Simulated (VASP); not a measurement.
# NbRu (Pm-3m) in VASP: relaxation of cell and atoms with r2SCAN

Aim: the relaxation of cell and atoms of NbRu with r2SCAN.

All numbers are computed with VASP 6.6.1; they aren't measurements. Logs are shortened: lines on timing, memory, paths and dates and some standing lists are left out, and cuts for length are marked.

**1. The cell of the first run**

It takes space group Pm-3m (No. 221, cubic). The conventional cell has a = 3.184 Å, b = 3.184 Å, c = 3.184 Å, α = 90.00°, β = 90.00°, γ = 90.00°. Nb (site symmetry m-3m) has 8 Ru at 2.76 Å and 6 Nb at 3.18 Å within 3.6 Å. Within 3.6 Å of Ru (site symmetry m-3m) lie 8 Nb at 2.76 Å and 6 Ru at 3.18 Å.

**2. Relaxation of cell and atoms, r2SCAN**

The input, POSCAR:

```
NbRu
1.0
    3.1840000000      0.0000000000      0.0000000000
    0.0000000000      3.1840000000      0.0000000000
    0.0000000000      0.0000000000      3.1840000000
Nb Ru
1 1
Direct
    0.0000000000      0.0000000000      0.0000000000
    0.5000000000      0.5000000000      0.5000000000
```

The input, INCAR.step1:

```
PREC = Accurate
ENCUT = 600
ISMEAR = -1
SIGMA = 0.1
LREAL = F
LASPH = T
NELM = 60
GGA = PE
ALGO = Normal
EDIFF = 1E-4
LWAVE = T
LCHARG = F
```

The input, INCAR.step2:

```
PREC = Accurate
ENCUT = 600
EDIFF = 1E-6
ISMEAR = -1
SIGMA = 0.1
LREAL = F
LASPH = T
NELM = 60
ALGO = Normal
ISIF = 3
LWAVE = F
LCHARG = F
METAGGA = R2SCAN
LMIXTAU = T
IBRION = 2
NSW = 100
EDIFFG = -0.002
ISTART = 1
```

The input, KPOINTS:

```
Automatic mesh
0
Gamma
  16 16 16
```

Potentials or basis: VASP PAW PBE potentials, release 64 (Nb_sv, Ru_pv).

Run with:

```
$ cat potpaw_PBE.64/Nb_sv/POTCAR potpaw_PBE.64/Ru_pv/POTCAR > POTCAR
$ cp INCAR.step1 INCAR
$ mpirun -np 1 vasp_std > vasp.out
$ cp INCAR.step2 INCAR
$ mpirun -np 1 vasp_std > vasp.out
```

OUTCAR:

```text
PREC = Accurate
   ENCUT = 600
   EDIFF = 1E-6
   ISMEAR = -1
   LREAL = F
   LASPH = T
   NELM = 60
   ISIF = 3
   METAGGA = R2SCAN
   IBRION = 2
   NSW = 100
   EDIFFG = -0.002
   ISTART = 1

 ion  position               nearest neighbor table
   1  0.000  0.000  0.000-   2 2.76   2 2.76   2 2.76   2 2.76   2 2.76   2 2.76   2 2.76   2 2.76

   2  0.500  0.500  0.500-   1 2.76   1 2.76   1 2.76   1 2.76   1 2.76   1 2.76   1 2.76   1 2.76

  LATTYP: Found a simple cubic cell.
 ALAT       =     3.1840000000

  Lattice vectors:

 A1 = (   3.1840000000,   0.0000000000,   0.0000000000)
 A2 = (   0.0000000000,   3.1840000000,   0.0000000000)
 A3 = (   0.0000000000,   0.0000000000,   3.1840000000)

Analysis of symmetry for initial positions (statically):
=====================================================================
 Subroutine PRICEL returns:
 Original cell was already a primitive cell.

 Routine SETGRP: Setting up the symmetry group for a
 simple cubic supercell.

 Subroutine GETGRP returns: Found 48 space group operations
 (whereof 48 operations were pure point group operations)
 out of a pool of 48 trial point group operations.

The static configuration has the point symmetry O_h .

Analysis of symmetry for dynamics (positions and initial velocities):
=====================================================================
 Subroutine PRICEL returns:
 Original cell was already a primitive cell.

 Routine SETGRP: Setting up the symmetry group for a
 simple cubic supercell.

 Subroutine GETGRP returns: Found 48 space group operations
 (whereof 48 operations were pure point group operations)
 out of a pool of 48 trial point group operations.

The dynamic configuration has the point symmetry O_h .

 Subroutine INISYM returns: Found 48 space group operations
 (whereof 48 operations are pure point group operations),
 and found     1 'primitive' translations

----------------------------------------------------------------------------------------

                                     Primitive cell

  volume of cell :      32.2789

  direct lattice vectors                    reciprocal lattice vectors
     3.184000000  0.000000000  0.000000000     0.314070352  0.000000000  0.000000000
     0.000000000  3.184000000  0.000000000     0.000000000  0.314070352  0.000000000
     0.000000000  0.000000000  3.184000000     0.000000000  0.000000000  0.314070352

  length of vectors
     3.184000000  3.184000000  3.184000000     0.314070352  0.314070352  0.314070352

  position of ions in fractional coordinates (direct lattice)
     0.000000000  0.000000000  0.000000000
     0.500000000  0.500000000  0.500000000

  ion indices of the primitive-cell ions
   primitive index   ion index
                 1           1
                 2           2

----------------------------------------------------------------------------------------

 KPOINTS: Automatic mesh

Automatic generation of k-mesh.
 Grid dimensions read from file:
 generate k-points for:   16   16   16

 Generating k-lattice:

  Cartesian coordinates                     Fractional coordinates (reciprocal lattice)
     0.019629397  0.000000000  0.000000000     0.062500000  0.000000000  0.000000000
     0.000000000  0.019629397  0.000000000     0.000000000  0.062500000  0.000000000
     0.000000000  0.000000000  0.019629397     0.000000000  0.000000000  0.062500000

  Length of vectors
     0.019629397  0.019629397  0.019629397

  Shift w.r.t. Gamma in fractional coordinates (k-lattice)
     0.000000000  0.000000000  0.000000000

 Subroutine IBZKPT returns following result:
 ===========================================

 Found    165 irreducible k-points:

 Following reciprocal coordinates:
            Coordinates               Weight
  0.000000  0.000000  0.000000      1.000000
  0.062500  0.000000  0.000000      6.000000
  0.125000  0.000000  0.000000      6.000000
  0.187500  0.000000  0.000000      6.000000
  0.250000  0.000000  0.000000      6.000000
  0.312500  0.000000  0.000000      6.000000
[... 16 lines left out ...]
  0.437500  0.125000  0.000000     24.000000
  0.500000  0.125000  0.000000     12.000000
 [... further k-points ...]
   k-points           NKPTS =    165   k-points in BZ     NKDIM =    165   number of bands    NBANDS=     17
   number of dos      NEDOS =    301   number of ions     NIONS =      2
   total plane-waves  NPLWV =  21952
   dimension x,y,z NGX =    28 NGY =   28 NGZ =   28
   dimension x,y,z NGXF=    56 NGYF=   56 NGZF=   56
   ions per type =               1   1
   NGX,Y,Z   is equivalent  to a cutoff of  14.62, 14.62, 14.62 a.u.
   NGXF,Y,Z  is equivalent  to a cutoff of  29.24, 29.24, 29.24 a.u.
 SYSTEM =  unknown system
   PREC   = accura    normal or accurate (medium, high low for compatibility)
   ISTART =      1    job   : 0-new  1-cont  2-samecut
   ICHARG =      0    charge: 1-file 2-atom 10-const
   ISPIN  =      1    spin polarized calculation?
   LNONCOLLINEAR =      F non collinear calculations
   LSORBIT =      F    spin-orbit coupling
   LASPH  =      T    aspherical Exc in radial PAW
   ENCUT  =  600.0 eV  44.10 Ry    6.64 a.u.   6.36  6.36  6.36*2*pi/ulx,y,z
   NELM   =     60;   NELMIN=  2; NELMDL=  0     # of ELM steps
   EDIFF  = 0.1E-05   stopping-criterion for ELM
   LREAL  =      F    real-space projection
   EDIFFG = -.2E-02   stopping-criterion for IOM
   NSW    =    100    number of steps for IOM
   IBRION =      2    ionic relax: 0-MD 1-quasi-New 2-CG
   NFREE  =      1    steps in history (QN), initial steepest desc. (CG)
   ISIF   =      3    stress and relaxation
   ISYM   =      2    0-nonsym 1-usesym 2-fastsym
   POTIM  = 0.5000    time-step for ionic-motion
   TEBEG  =    0.0;   TEEND  =   0.0 temperature during run
   PSTRESS=    0.0 pullay stress
   NELECT =      27.0000    total number of electrons
   NUPDOWN=      -1.0000    fix difference up-down
   EMIN   =  10.00;   EMAX   =-10.00  energy-range for DOS
   EFERMI =   0.00;   METHOD = LEGACY
   ISMEAR =    -1;   SIGMA  =   0.10  broadening in eV -4-tet -1-fermi 0-gaus
   EFERMI_NEDOS =   21; number of points for ismear=-14 and -15
   IALGO  =     38    algorithm
   IMIX   =      4    mixing-type and parameters
     AMIX     =   0.40;   BMIX     =  1.00
     AMIX_MAG =   1.60;   BMIX_MAG =  1.00
  volume/ion in A,a.u.               =      16.14       108.91
  Fermi-wavevector in a.u.,A,eV,Ry     =   1.542492  2.914888 32.372107  2.379283
  Thomas-Fermi vector in A             =   2.648289
   LORBIT       =      0    0 simple, 1 ext, 2 COOP (PROOUT), +10 PAW based schemes
   METAGGA = R2SCAN    functional components
   LHFCALC =     F    Hartree Fock is set to
   AEXX    =    0.0000 exact exchange contribution
   IVDW    =     0    specifies the selected vdW correction
   LEPSILON=     F    determine dielectric tensor
   LRPA    =     F    only Hartree local field effects (RPA)
 conjugate gradient relaxation of ions
 non-spin polarized calculation
  energy-cutoff  :      600.00
  volume of cell :       32.28
 maximum number of plane-waves:      1108
 NGX is ok and might be reduce to    28
   NGX = 13   NGY = 13   NGZ = 13

--------------------------------------- Ionic step        1  -------------------------------------------

 number of electron      27.0000003 magnetization

 Free energy of the ion-electron system (eV)
  ---------------------------------------------------
  ext. energy  EPLUGINS =         0.00000000
  ---------------------------------------------------
  free energy    TOTEN  =       -50.72420531 eV

  energy without entropy =      -50.62721816  energy(sigma->0) =      -50.67571173

------------------------ aborting loop because EDIFF is reached ----------------------------------------

  FORCE on cell =-STRESS in cart. coord.  units (eV):
  Direction    XX          YY          ZZ          XY          YZ          ZX
  --------------------------------------------------------------------------------------
  -------------------------------------------------------------------------------------
  Total       -1.0062330     -1.0062330     -1.0062330      0.0000000      0.0000000     -0.0000000
  in kB      -49.9447625    -49.9447625    -49.9447625      0.0000000      0.0000000     -0.0000000
  external PRESSURE =     -49.9447625 kB  Pullay stress =       0.0000000 kB
[... 93 lines left out ...]
  energy  without entropy=      -50.6405621709  energy(sigma->0) =      -50.68771262

--------------------------------------- Ionic step        4  -------------------------------------------

 number of electron      26.9999998 magnetization

 Free energy of the ion-electron system (eV)
  ---------------------------------------------------
  ext. energy  EPLUGINS =         0.00000000
  ---------------------------------------------------
  free energy    TOTEN  =       -50.73486587 eV

  energy without entropy =      -50.64061296  energy(sigma->0) =      -50.68773941

 E-fermi :  12.6935     XC(G=0): -14.4013

 val. band max:       12.6896109302   @ k =   0.5000   0.3125   0.0625
 cond. band min:      12.7008348831   @ k =   0.4375   0.3125   0.0000
 fundamental gap:      0.0112239529
 Fermi energy:        12.6935376121

 k-point     1 :       0.0000    0.0000    0.0000
  band No.  band energies     occupation
      1     -44.8137      2.00000
      2     -31.8722      2.00000
      3     -31.8722      2.00000
      4     -31.8722      2.00000
      5     -19.9416      2.00000
      6     -19.9416      2.00000
[... 9 lines left out ...]
     16      16.2620      0.00000
     17      16.2620      0.00000
[... 443 lines left out ...]
      1     -44.7777      2.00000
      2     -31.9762      2.00000
      3     -31.8747      2.00000
      4     -31.8525      2.00000
      5     -20.3741      2.00000
      6     -19.9878      2.00000
[... 9 lines left out ...]
     16      13.4933      0.00067
     17      14.1208      0.00000

 [... further k-points ...]

------------------------ aborting loop because EDIFF is reached ----------------------------------------

  FORCE on cell =-STRESS in cart. coord.  units (eV):
  Direction    XX          YY          ZZ          XY          YZ          ZX
  --------------------------------------------------------------------------------------
  -------------------------------------------------------------------------------------
  Total       -0.0015257     -0.0015257     -0.0015257      0.0000000     -0.0000000      0.0000000
  in kB       -0.0773432     -0.0773432     -0.0773432      0.0000000     -0.0000000      0.0000000
  external PRESSURE =      -0.0773432 kB  Pullay stress =       0.0000000 kB
[... 17 lines left out ...]
  FREE ENERGIE OF THE ION-ELECTRON SYSTEM (eV)
  ---------------------------------------------------
  free  energy   TOTEN  =       -50.7348658695 eV

  energy  without entropy=      -50.6406129577  energy(sigma->0) =      -50.68773941

 reached required accuracy - stopping structural energy minimisation
```

Wall time 27 min (1 thread of Intel Xeon 8259CL, shared host); peak memory 0.27 GiB.

Results:

| Item | Value |
| --- | --- |
| Free energy | -50.7349 eV |
| Relaxed volume | 15.80 Å³/atom |
| Relaxed cell | a = 3.162 Å, b = 3.162 Å, c = 3.162 Å, α = 90.00°, β = 90.00°, γ = 90.00° |
| Space group after relaxing (to 0.1 Å) | Pm-3m (No. 221) |
| Energy gained by relaxing | 5.3 meV/atom |
| Ionic steps | 4 |
| Pressure after relaxing | 0.0 GPa |
| Band gap on the k mesh | zero (an odd number of electrons rules out a gap without spin polarisation) |

Step by step:
| step | energy change (eV) | largest force (eV/Å) | pressure (GPa) | volume (Å³) |
| --- | --- | --- | --- | --- |
| 1 | 0.0000 | 0.0000 | -4.99 | 32.28 |
| 2 | 0.0597 | 0.0000 | 14.57 | 29.99 |
| 3 | -0.0107 | 0.0000 | -0.11 | 31.62 |
| 4 | -0.0107 | 0.0000 | -0.01 | 31.61 |

Final structure:
```xyz
2
Lattice="3.1617 0.0000 0.0000 0.0000 3.1617 0.0000 0.0000 0.0000 3.1617" Properties=species:S:1:pos:R:3 pbc="T T T"
Nb    0.0000    0.0000    0.0000
Ru    1.5809    1.5809    1.5809
```

Caveat: the PAW data sets were made with another functional, which shifts forces and pressure a little.
